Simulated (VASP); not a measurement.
## Vibrations of HgBr (Kuzminite): a test of the settings

Aim: test the modes of HgBr (Kuzminite) against the numerical settings. The starting structure is a measured crystal structure from the Crystallography Open Database.

Main program and level: VASP 6.6.1; Kohn-Sham DFT with plane waves and PAW; LDA.

The database entry behind the starting cell is an old determination (1926), so it need not match the best structure at ambient conditions.

### 1. The starting structure

The structure is tetragonal, space group I4/mmm (No. 139). The conventional cell has a = 4.660 Å, b = 4.660 Å, c = 11.120 Å, α = 90.00°, β = 90.00°, γ = 90.00°. Nearest to Hg lie 5 Br at 2.57 to 3.32 Å and 1 Hg at 2.58 Å. Nearest to Br lie 5 Hg at 2.57 to 3.32 Å. Farther neighbours and most contacts between anions are not listed.

Coordinates:

```cif
data_structure
_symmetry_space_group_name_H-M 'I4/mmm'
_symmetry_Int_Tables_number 139
_cell_length_a 4.6600
_cell_length_b 4.6600
_cell_length_c 11.1200
_cell_angle_alpha 90.000
_cell_angle_beta 90.000
_cell_angle_gamma 90.000
_cell_volume 241.48
loop_
_atom_site_label
_atom_site_type_symbol
_atom_site_symmetry_multiplicity
_atom_site_Wyckoff_symbol
_atom_site_fract_x
_atom_site_fract_y
_atom_site_fract_z
_atom_site_occupancy
Hg1 Hg 4 e 0.50000 0.50000 0.38400 1
Br1 Br 4 e 0.50000 0.50000 0.15300 1
```

### 2. Reference modes

The cell comes from a relaxation at this level, not shown (110.67 Å³).

The input, INCAR:

```
SYSTEM = HgBr
PREC = Accurate
ENCUT = 450
EDIFF = 1E-08
NELM = 100
ISMEAR = 0
SIGMA = 0.03
LREAL = .FALSE.
ALGO = Normal
GGA = CA
NBANDS = 25
LORBIT = 11
LWAVE = .FALSE.
LCHARG = .FALSE.
KPAR = 4
IBRION = 8
LEPSILON = .TRUE.
ISIF = 2
```

The input, POSCAR:

```
HgBr
1.0
   -2.2276986862      2.2276986862      5.5750598188
    2.2276986862     -2.2276986862      5.5750598188
    2.2276986862      2.2276986862     -5.5750598188
Hg Br
2 2
Direct
    0.8844124121      0.8844124121      0.0000000000
    0.1155875879      0.1155875879      0.0000000000
    0.6530222009      0.6530222009      0.0000000000
    0.3469777991      0.3469777991      0.0000000000
```

The input, KPOINTS:

```
Automatic mesh
0
Gamma
6 6 6
0 0 0
```

The projector-augmented-wave data sets are Hg and Br (LDA family, release 64).

Command:

```bash
$ mpirun -np 4 vasp_std
```

Output:

```text
[banner, memory and clock lines left out]
running    4 mpi-ranks, on    1 nodes
 distrk:  each k-point on    1 cores,    4 groups
 distr:  one band on    1 cores,    1 groups

 POSCAR found type information on POSCAR HgBr
 POSCAR found :  2 types and       4 ions
 LDA part: xc-table for (Slater(with rela. corr.)+CA(PZ))
 , standard interpolation
 POSCAR, INCAR and KPOINTS ok, starting setup
 FFT: planning ... GRIDC
 FFT: planning ... GRID_SOFT
 FFT: planning ... GRID
 WAVECAR not read
 entering main loop
       N       E                     dE             d eps       ncg     rms          rms(c)
DAV:   1     0.254585134921E+03    0.25459E+03   -0.16565E+04  1500   0.122E+03
DAV:   2     0.628410082925E+01   -0.24830E+03   -0.24137E+03  1719   0.307E+02
DAV:   3    -0.812799757395E+01   -0.14412E+02   -0.14350E+02  1767   0.723E+01
DAV:   4    -0.825022504255E+01   -0.12223E+00   -0.12212E+00  1716   0.675E+00
DAV:   5    -0.825096211516E+01   -0.73707E-03   -0.73701E-03  1763   0.534E-01    0.983E+00
DAV:   6    -0.772175345046E+01    0.52921E+00   -0.99514E-01  1906   0.122E+01    0.724E+00
DAV:   7    -0.769235859449E+01    0.29395E-01   -0.45377E-01  1602   0.406E+00    0.294E+00
DAV:   8    -0.768580974986E+01    0.65488E-02   -0.86195E-02  1632   0.298E+00    0.443E-01
DAV:   9    -0.768406587370E+01    0.17439E-02   -0.11088E-02  1619   0.125E+00    0.136E-01
DAV:  10    -0.768399482631E+01    0.71047E-04   -0.77420E-04  1704   0.216E-01    0.486E-02
DAV:  11    -0.768398440959E+01    0.10417E-04   -0.17995E-04  1658   0.116E-01    0.306E-02
DAV:  12    -0.768398253545E+01    0.18741E-05   -0.26825E-05  1645   0.316E-02    0.129E-02
DAV:  13    -0.768398197885E+01    0.55660E-06   -0.30207E-06  1626   0.144E-02    0.502E-03
DAV:  14    -0.768398186719E+01    0.11166E-06   -0.93830E-07  1744   0.770E-03    0.944E-04
DAV:  15    -0.768398186073E+01    0.64638E-08   -0.13255E-07  1576   0.321E-03    0.856E-04
DAV:  16    -0.768398185964E+01    0.10900E-08   -0.40380E-09   834   0.329E-04
   1 F= -.76839819E+01 E0= -.76839819E+01  d E =-.340420E-12
 Linear response reoptimize wavefunctions to high precision
DAV:   1    -0.768398186016E+01   -0.52160E-09   -0.34545E-10   849   0.129E-04
DAV:   2    -0.768398186018E+01   -0.18190E-10   -0.54220E-11   807   0.417E-05
 Linear response G [H, r] |phi>, progress :
  Direction:   1
       N       E                     dE             d eps       ncg     rms
RMM:   1    -0.197702088864E+03   -0.19770E+03   -0.51929E+01  2977   0.790E+01
RMM:   2    -0.183491414556E+03    0.14211E+02   -0.11596E+01  2377   0.179E+01
RMM:   3    -0.183536424522E+03   -0.45010E-01   -0.13933E-01  2467   0.166E+00
RMM:   4    -0.183536579529E+03   -0.15501E-03   -0.30339E-03  2540   0.201E-01
RMM:   5    -0.183536564449E+03    0.15080E-04   -0.14272E-04  2572   0.280E-02
RMM:   6    -0.183536562066E+03    0.23828E-05   -0.51079E-05  2618   0.538E-03
RMM:   7    -0.183536561588E+03    0.47817E-06   -0.45076E-05  2379   0.235E-03
RMM:   8    -0.183536561573E+03    0.14965E-07   -0.61850E-05  1839   0.193E-03
RMM:   9    -0.183536561448E+03    0.12525E-06   -0.15948E-05  1641   0.188E-03
RMM:  10    -0.183536561137E+03    0.31075E-06   -0.86721E-05  1536   0.187E-03
RMM:  11    -0.183536561109E+03    0.28121E-07   -0.48022E-05  1491   0.187E-03
 Linear response G [H, r] |phi>, progress :
  Direction:   2
       N       E                     dE             d eps       ncg     rms
RMM:   1    -0.197590970416E+03   -0.19759E+03   -0.27563E+01  3012   0.796E+01
RMM:   2    -0.183462167639E+03    0.14129E+02   -0.12065E+01  2396   0.180E+01
RMM:   3    -0.183516591253E+03   -0.54424E-01   -0.15000E-01  2468   0.170E+00
RMM:   4    -0.183516707957E+03   -0.11670E-03   -0.34814E-03  2547   0.207E-01
RMM:   5    -0.183516677098E+03    0.30859E-04   -0.14172E-04  2571   0.298E-02
RMM:   6    -0.183516672249E+03    0.48487E-05   -0.15699E-05  2612   0.588E-03
RMM:   7    -0.183516671269E+03    0.98048E-06   -0.12914E-07  2377   0.256E-03
RMM:   8    -0.183516670986E+03    0.28242E-06   -0.30945E-05  1861   0.210E-03
RMM:   9    -0.183516670435E+03    0.55130E-06    0.99557E-05  1652   0.204E-03
RMM:  10    -0.183516669086E+03    0.13488E-05    0.14382E-04  1525   0.203E-03
RMM:  11    -0.183516668129E+03    0.95714E-06    0.11855E-04  1473   0.203E-03
 Linear response G [H, r] |phi>, progress :
  Direction:   3
       N       E                     dE             d eps       ncg     rms
RMM:   1    -0.168543979948E+03   -0.16854E+03    0.30050E+02  3493   0.869E+01
RMM:   2    -0.179372613423E+03   -0.10829E+02   -0.19556E+01  2386   0.240E+01
RMM:   3    -0.179505876235E+03   -0.13326E+00   -0.37111E-01  2452   0.219E+00
RMM:   4    -0.179511006177E+03   -0.51299E-02   -0.81844E-03  2520   0.277E-01
RMM:   5    -0.179511045392E+03   -0.39215E-04   -0.29081E-04  2541   0.425E-02
RMM:   6    -0.179511044250E+03    0.11423E-05   -0.28135E-05  2569   0.868E-03
RMM:   7    -0.179511045004E+03   -0.75479E-06    0.28547E-04  2295   0.356E-03
RMM:   8    -0.179511044247E+03    0.75752E-06    0.25597E-04  1805   0.275E-03
RMM:   9    -0.179511044626E+03   -0.37896E-06    0.31113E-04  1652   0.263E-03
RMM:  10    -0.179511044101E+03    0.52457E-06    0.22685E-04  1513   0.261E-03
RMM:  11    -0.179511044503E+03   -0.40198E-06    0.30069E-04  1444   0.260E-03
[...]
RMM:  10    -0.363736264063E+01   -0.25322E-03    0.71315E-07  2447   0.180E-03    0.882E-04
RMM:  11    -0.363741460627E+01   -0.51966E-04    0.18934E-06  2232   0.952E-04    0.128E-04
RMM:  12    -0.363740739518E+01    0.72111E-05   -0.10490E-06  2351   0.305E-04    0.106E-04
RMM:  13    -0.363741390801E+01   -0.65128E-05    0.15430E-07  1938   0.226E-04    0.254E-05
RMM:  14    -0.363741529084E+01   -0.13828E-05   -0.66887E-08  1070   0.115E-04    0.120E-05
RMM:  15    -0.363741598511E+01   -0.69427E-06   -0.80718E-07   843   0.113E-04    0.345E-06
 change of polarisation eV/A/(eV/A) component  3 :     0.225     0.346     5.672
 dielectric tensor                  component  3 :     0.368     0.567    10.274
 Linear response DOF=           4
 Linear response progress:
  Degree of freedom:   1/  4
       N       E                     dE             d eps       ncg     rms          rms(c)
RMM:   1    -0.382288107636E+00   -0.38229E+00   -0.15336E-01  5565   0.231E+00
RMM:   2    -0.380896836415E+00    0.13913E-02   -0.15377E-03  5297   0.265E-01    0.572E-02
RMM:   3    -0.380327797410E+00    0.56904E-03   -0.97068E-05  5221   0.476E-02    0.335E-02
RMM:   4    -0.379893249415E+00    0.43455E-03   -0.53230E-05  5411   0.350E-02    0.116E-02
RMM:   5    -0.379833442923E+00    0.59806E-04   -0.21256E-06  5733   0.754E-03    0.903E-04
RMM:   6    -0.379823369793E+00    0.10073E-04   -0.13760E-07  5387   0.172E-03    0.408E-04
RMM:   7    -0.379824152839E+00   -0.78305E-06   -0.14781E-08  5646   0.592E-04    0.865E-05
RMM:   8    -0.379824190468E+00   -0.37629E-07   -0.42477E-09  5792   0.132E-04    0.471E-05
RMM:   9    -0.379823937309E+00    0.25316E-06   -0.30574E-09  5726   0.879E-05    0.547E-06
RMM:  10    -0.379823938341E+00   -0.10322E-08   -0.35993E-09  5866   0.504E-05    0.156E-06
 first order change of Fermi-energy   0.13381E-01
 force on displaced ion       1 direction 1 :  -0.673   0.000   0.000
 Born effective charge ion    1 direction 1 :   1.614   0.000   0.000
 Linear response progress:
  Degree of freedom:   2/  4
       N       E                     dE             d eps       ncg     rms          rms(c)
RMM:   1    -0.387837494438E+00   -0.38784E+00   -0.14505E-01  2449   0.235E+00
RMM:   2    -0.384577618116E+00    0.32599E-02   -0.25240E-03  2290   0.309E-01    0.192E-01
RMM:   3    -0.383963719704E+00    0.61390E-03   -0.18541E-04  2453   0.645E-02    0.128E-01
RMM:   4    -0.383989029915E+00   -0.25310E-04   -0.67924E-05  2431   0.402E-02    0.322E-02
RMM:   5    -0.384285159419E+00   -0.29613E-03   -0.45438E-06  2457   0.131E-02    0.454E-03
RMM:   6    -0.384416070361E+00   -0.13091E-03   -0.32097E-07  2485   0.269E-03    0.144E-03
RMM:   7    -0.384462649716E+00   -0.46579E-04   -0.16594E-08  2463   0.707E-04    0.268E-04
RMM:   8    -0.384471063799E+00   -0.84141E-05   -0.82569E-09  2525   0.221E-04    0.901E-05
RMM:   9    -0.384471900069E+00   -0.83627E-06   -0.56981E-09  2547   0.110E-04    0.191E-05
RMM:  10    -0.384471655495E+00    0.24457E-06   -0.58366E-09  2570   0.585E-05    0.711E-06
RMM:  11    -0.384471514084E+00    0.14141E-06   -0.77406E-09  2566   0.539E-05    0.226E-06
RMM:  12    -0.384471578925E+00   -0.64842E-07   -0.14423E-08  2197   0.489E-05    0.670E-07
RMM:  13    -0.384471534673E+00    0.44253E-07   -0.24871E-09  1667   0.482E-05    0.152E-07
RMM:  14    -0.384471493829E+00    0.40844E-07   -0.82802E-09  1473   0.481E-05    0.656E-08
 first order change of Fermi-energy   0.92013E+00
 force on displaced ion       1 direction 3 :   0.000   0.000 -15.492
 Born effective charge ion    1 direction 3 :   0.000   0.000   2.545
 Linear response progress:
  Degree of freedom:   3/  4
       N       E                     dE             d eps       ncg     rms          rms(c)
RMM:   1    -0.144206671115E+00   -0.14421E+00    0.69957E-02  7499   0.153E+00
RMM:   2    -0.143103489179E+00    0.11032E-02   -0.20835E-03  5187   0.243E-01    0.489E-02
RMM:   3    -0.143201313308E+00   -0.97824E-04   -0.37592E-05  5440   0.289E-02    0.264E-02
RMM:   4    -0.143330519858E+00   -0.12921E-03   -0.11832E-05  5563   0.161E-02    0.402E-03
RMM:   5    -0.143346587969E+00   -0.16068E-04   -0.25671E-07  5618   0.277E-03    0.169E-03
RMM:   6    -0.143343668523E+00    0.29194E-05    0.15062E-08  5669   0.683E-04    0.595E-04
RMM:   7    -0.143343177505E+00    0.49102E-06    0.20616E-09  5677   0.306E-04    0.776E-05
RMM:   8    -0.143342982632E+00    0.19487E-06    0.13514E-09  5749   0.701E-05    0.279E-05
RMM:   9    -0.143342844352E+00    0.13828E-06    0.17885E-09  5801   0.505E-05    0.485E-06
RMM:  10    -0.143342848813E+00   -0.44610E-08   -0.12690E-11  5002   0.382E-05    0.238E-06
 first order change of Fermi-energy   0.12102E-01
 force on displaced ion       3 direction 1 :  -1.658   0.000   0.001
 Born effective charge ion    3 direction 1 :  -1.610   0.000  -0.000
 Linear response progress:
  Degree of freedom:   4/  4
       N       E                     dE             d eps       ncg     rms          rms(c)
RMM:   1    -0.149716059684E+00   -0.14972E+00    0.10045E-01  3307   0.162E+00
RMM:   2    -0.149493752243E+00    0.22231E-03   -0.21345E-03  2311   0.272E-01    0.180E-01
RMM:   3    -0.149663563822E+00   -0.16981E-03   -0.11813E-04  2382   0.542E-02    0.112E-01
RMM:   4    -0.150129362323E+00   -0.46580E-03   -0.40724E-05  2380   0.290E-02    0.213E-02
RMM:   5    -0.150100814679E+00    0.28548E-04   -0.13045E-06  2440   0.715E-03    0.505E-03
RMM:   6    -0.150066542015E+00    0.34273E-04   -0.35803E-07  2359   0.246E-03    0.154E-03
RMM:   7    -0.150062505394E+00    0.40366E-05   -0.22429E-08  2496   0.581E-04    0.367E-04
RMM:   8    -0.150060442843E+00    0.20626E-05   -0.12496E-08  2444   0.176E-04    0.496E-05
RMM:   9    -0.150060473182E+00   -0.30339E-07   -0.47127E-09  2541   0.763E-05    0.220E-05
RMM:  10    -0.150060664668E+00   -0.19149E-06   -0.40031E-09  2586   0.496E-05    0.671E-06
RMM:  11    -0.150060706606E+00   -0.41939E-07   -0.14531E-08  2460   0.411E-05    0.111E-06
RMM:  12    -0.150060619387E+00    0.87219E-07   -0.37522E-08  2053   0.377E-05    0.633E-07
RMM:  13    -0.150060686240E+00   -0.66853E-07   -0.18471E-08  1655   0.373E-05    0.188E-07
RMM:  14    -0.150060680658E+00    0.55816E-08   -0.19411E-08  1371   0.371E-05    0.537E-08
 first order change of Fermi-energy   0.29891E+00
 force on displaced ion       3 direction 3 :  -0.000  -0.000  -6.010
 Born effective charge ion    3 direction 3 :   0.000   0.000  -2.549
 Born effective charges drift removed
 Linear response finished
```

Run time: 17 min. Hardware: 4 MPI ranks of Intel Xeon Platinum 8488C (Sapphire Rapids), shared host; peak memory 2.8 GiB.

The logs omit lines about the potential files and the build; timing stands in the text.

[end of part 1 of 3]

[Lines on the potential files, build, host, timing and source positions are cut from VASP's logs without a mark.]

[Logs are printed without paths, hosts, clocks, repeated set-up lines and the standing remarks that a program may print on its own settings, such as how far it seeks lower states.]

[Hosts, paths, dates, database ids (printed as entryN), source tags and the programs' standing remarks are cut or masked in the printed files.]
